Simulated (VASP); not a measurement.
# YIn (P4/mmm) in VASP: a series of runs, part 2 of 2

VASP 6.6.1. Earlier steps stand in the parts before.

### 5 Single point, PBEsol (26.81 Å³/atom)

This run uses another cell than the first one, of 26.81 Å³/atom.

The input, INCAR:

```
SYSTEM = YIn
PREC = Accurate
ENCUT = 520
EDIFF = 1E-6
ISMEAR = 0
SIGMA = 0.15
LREAL = .FALSE.
LASPH = .TRUE.
NELM = 100
ALGO = Fast
ISIF = 2
LWAVE = .FALSE.
LCHARG = .FALSE.
GGA = PS
NBANDS = 19
```

The input, KPOINTS:

```
Automatic mesh
0
G
  14 14 14
  0 0 0
```

The input, POSCAR:

```
YIn
1.0
    3.2813892986      0.0000000000      0.0000000000
    0.0000000000      3.2813892986      0.0000000000
    0.0000000000      0.0000000000      4.9801645385
Y In
1 1
Direct
    0.5000000000      0.5000000000      0.5000000000
    0.0000000000      0.0000000000      0.0000000000
```

Launch:

```sh
$ cat potpaw_PBE.64/Y_sv/POTCAR potpaw_PBE.64/In_d/POTCAR > POTCAR
$ mpirun -np 1 vasp_std > vasp.out
```

It took 3.3 min on 1 thread of Intel Xeon 6975P-C (Granite Rapids), shared host; peak memory 0.44 GiB.

Results (log left out):

```
Free energy            : -10.7312 eV
Pressure               : -3.8 GPa
Band gap on the k mesh : zero (bands 12 and 13 overlap by 1.89 eV)
```

Stress tensor (GPa, compression positive):
```
-1.05  0.00  0.00
 0.00 -1.05  0.00
 0.00  0.00 -9.20
```

Levels at points of the mesh, in eV from the Fermi level:
```
           k point  band 10  band 11  band 12  band 13  band 14  band 15
(0.00, 0.00, 0.00)    -7.96    -1.44    -0.64    -0.33     3.78     3.78
(0.50, 0.00, 0.00)    -4.63    -3.51    -1.53     0.11     2.64     4.06
(0.50, 0.50, 0.00)    -3.22    -0.36    -0.36     0.87     0.87     1.18
(0.00, 0.00, 0.50)    -7.00    -4.36    -0.33     0.91     2.85     2.85
(0.50, 0.00, 0.50)    -5.06    -2.22    -0.67    -0.66     2.33     2.89
(0.50, 0.50, 0.50)    -2.19    -1.73    -1.73    -1.31     3.00     4.00
```

Caveat: the stress differs along the axes, from -9 to -1 GPa; the PAW data sets were made with another functional, which shifts forces and pressure a little; spin-orbit coupling is left out, which moves the levels of the heavy elements.

### 6 Single point, PBEsol (26.81 Å³/atom)

This run uses another cell than the first one, of 26.81 Å³/atom.

The input, INCAR:

```
PREC = Accurate ; ENCUT = 520
EDIFF = 1E-6 ; ISMEAR = 0
SIGMA = 0.15 ; LREAL = F
LASPH = T ; NELM = 100
ALGO = Fast ; ISIF = 2
LWAVE = F ; LCHARG = T
GGA = PS ; LELF = T
LVHAR = T ; NBANDS = 19
```

The input, KPOINTS:

```
regular mesh
0
Gamma
  14 14 14
```

The input, POSCAR:

```
YIn
1.0
    3.4370433482      0.0000000000      0.0000000000
    0.0000000000      3.4370433482      0.0000000000
    0.0000000000      0.0000000000      4.5393031499
Y In
1 1
Direct
    0.5000000000      0.5000000000      0.5000000000
    0.0000000000      0.0000000000      0.0000000000
```

Potentials or basis: VASP PAW PBE potentials, release 64 (Y_sv, In_d).

Launch:

```sh
$ cat potpaw_PBE.64/Y_sv/POTCAR potpaw_PBE.64/In_d/POTCAR > POTCAR
$ mpirun -np 1 vasp_std > vasp.out
```

It took 4.1 min on 1 thread of Intel Xeon 6975P-C (Granite Rapids), shared host; peak memory 0.45 GiB.

Results (log left out):

| Quantity | Value |
| --- | --- |
| Free energy | -10.8816 eV |
| Pressure | -3.3 GPa |
| Band gap on the k mesh | zero (bands 12 and 13 overlap by 2.28 eV) |

Stress tensor (GPa, compression positive):
```
-2.66  0.00  0.00
 0.00 -2.66  0.00
 0.00  0.00 -4.70
```

Levels at points of the mesh, in eV from the Fermi level:
```
           k point  band 9  band 10  band 11  band 12  band 13  band 14  band 15  band 16
(0.00, 0.00, 0.00)  -14.04    -7.95    -0.88    -0.24     0.28     3.46     3.46     4.64
(0.50, 0.00, 0.00)  -13.98    -4.98    -3.74    -1.09     0.22     2.06     3.70     4.75
(0.50, 0.50, 0.00)  -13.91    -3.88    -0.76    -0.76     0.62     1.12     1.12     2.94
(0.00, 0.00, 0.50)  -14.04    -6.64    -4.28    -0.18     1.94     2.01     2.01     4.62
(0.50, 0.00, 0.50)  -13.97    -5.27    -2.06    -0.94    -0.62     2.62     2.95     3.42
(0.50, 0.50, 0.50)  -13.91    -2.25    -2.11    -2.11    -1.96     3.36     3.74     4.25
```

Caveat: the cell stands under tension; the PAW data sets were made with another functional, which shifts forces and pressure a little; spin-orbit coupling is left out, which moves the levels of the heavy elements.

### 7 Single point, PBEsol (26.81 Å³/atom)

This run uses another cell than the first one, of 26.81 Å³/atom.

The input, INCAR:

```
PREC     = Accurate       # precision mode
ENCUT    = 520            # plane-wave cutoff, eV
EDIFF    = 1E-7           # SCF threshold, eV
ISMEAR   = 0              # smearing method
SIGMA    = 0.15           # smearing width, eV
LREAL    = False          # projectors in reciprocal space
LASPH    = True           # aspherical terms in the spheres
NELM     = 80             # most SCF steps
ALGO     = Fast           # electronic algorithm
ISIF     = 2              # what is computed and relaxed
LWAVE    = False          # write WAVECAR
LCHARG   = False          # write CHGCAR
GGA      = PS             # functional
NBANDS   = 19             # bands
```

The input, KPOINTS:

```
Automatic mesh
0
Gamma
  14 14 14
```

The input, POSCAR:

```
YIn
1.0
    3.9498449010      0.0000000000      0.0000000000
    0.0000000000      3.9498449010      0.0000000000
    0.0000000000      0.0000000000      3.4371550329
Y In
1 1
Direct
    0.5000000000      0.5000000000      0.5000000000
    0.0000000000      0.0000000000      0.0000000000
```

Launch:

```sh
$ cat potpaw_PBE.64/Y_sv/POTCAR potpaw_PBE.64/In_d/POTCAR > POTCAR
$ mpirun -np 1 vasp_std > vasp.out
```

It took 5.8 min on 1 thread of Intel Xeon 6975P-C (Granite Rapids), shared host; peak memory 0.44 GiB.

It converged, with:

| Quantity | Value |
| --- | --- |
| Free energy | -10.8541 eV |
| Pressure | -2.9 GPa |
| Band gap on the k mesh | zero (bands 12 and 13 overlap by 2.86 eV) |

Stress tensor (GPa, compression positive):
```
-3.98  0.00  0.00
 0.00 -3.98  0.00
 0.00  0.00 -0.63
```

Levels at points of the mesh, in eV from the Fermi level:
```csv
k point,band 8,band 9,band 10,band 11,band 12,band 13,band 14,band 15,band 16,band 17
"(0.00, 0.00, 0.00)",-14.17,-14.17,-7.97,-0.37,-0.32,2.15,2.15,2.97,3.87,3.87
"(0.50, 0.00, 0.00)",-14.17,-14.16,-5.98,-4.10,-0.04,0.04,1.99,3.85,3.89,5.87
"(0.50, 0.50, 0.00)",-14.19,-14.11,-5.69,-1.68,-1.68,-0.80,3.02,3.02,4.12,4.58
"(0.00, 0.00, 0.50)",-14.20,-14.09,-4.93,-3.82,0.22,0.22,0.51,3.19,5.93,6.34
"(0.50, 0.00, 0.50)",-14.18,-14.05,-4.78,-1.59,-0.86,-0.08,1.54,2.13,4.24,4.48
"(0.50, 0.50, 0.50)",-14.10,-14.03,-2.40,-2.39,-2.34,-2.34,3.70,3.70,4.08,4.40
```

Caveat: the PAW data sets were made with another functional, which shifts forces and pressure a little; spin-orbit coupling is left out, which moves the levels of the heavy elements.

### 8 The runs side by side

```csv
cell,further INCAR settings,gap on the mesh (eV),pressure (GPa)
"a = 3.301, b = 3.301, c = 4.673 Å, 2 atoms",ALGO = Fast; EDIFF = 1e-07; NBANDS = 19,none,-0.8
"a = 3.793, b = 3.793, c = 3.538 Å, 2 atoms",ALGO = Fast; EDIFF = 1e-06; NBANDS = 19,none,0.0
"a = 3.600, b = 3.600, c = 4.137 Å, 2 atoms",ALGO = Fast; EDIFF = 1e-06; NBANDS = 19,none,-3.1
"a = 3.281, b = 3.281, c = 4.980 Å, 2 atoms",ALGO = Fast; EDIFF = 1e-06; NBANDS = 19,none,-3.8
"a = 3.437, b = 3.437, c = 4.539 Å, 2 atoms",ALGO = Fast; EDIFF = 1e-06; NBANDS = 19,none,-3.3
"a = 3.950, b = 3.950, c = 3.437 Å, 2 atoms",ALGO = Fast; EDIFF = 1e-07; NBANDS = 19,none,-2.9
```

Alike in all rows: task single point; level PBEsol; potentials or basis VASP PAW PBE potentials, release 64 (Y_sv, In_d); no spin polarisation; k mesh 14 × 14 × 14; cutoff (eV) 520; smearing gaussian 0.15 eV.

Caveats: the PAW data sets were made with another functional, which shifts forces and pressure a little; spin-orbit coupling is left out, which moves the levels of the heavy elements; the cell stands under tension (at least some runs); the stress differs along the axes, from -9 to -1 GPa (at least some runs).

Total energies depend on the potentials used, so only differences within one code and one set of settings carry meaning.
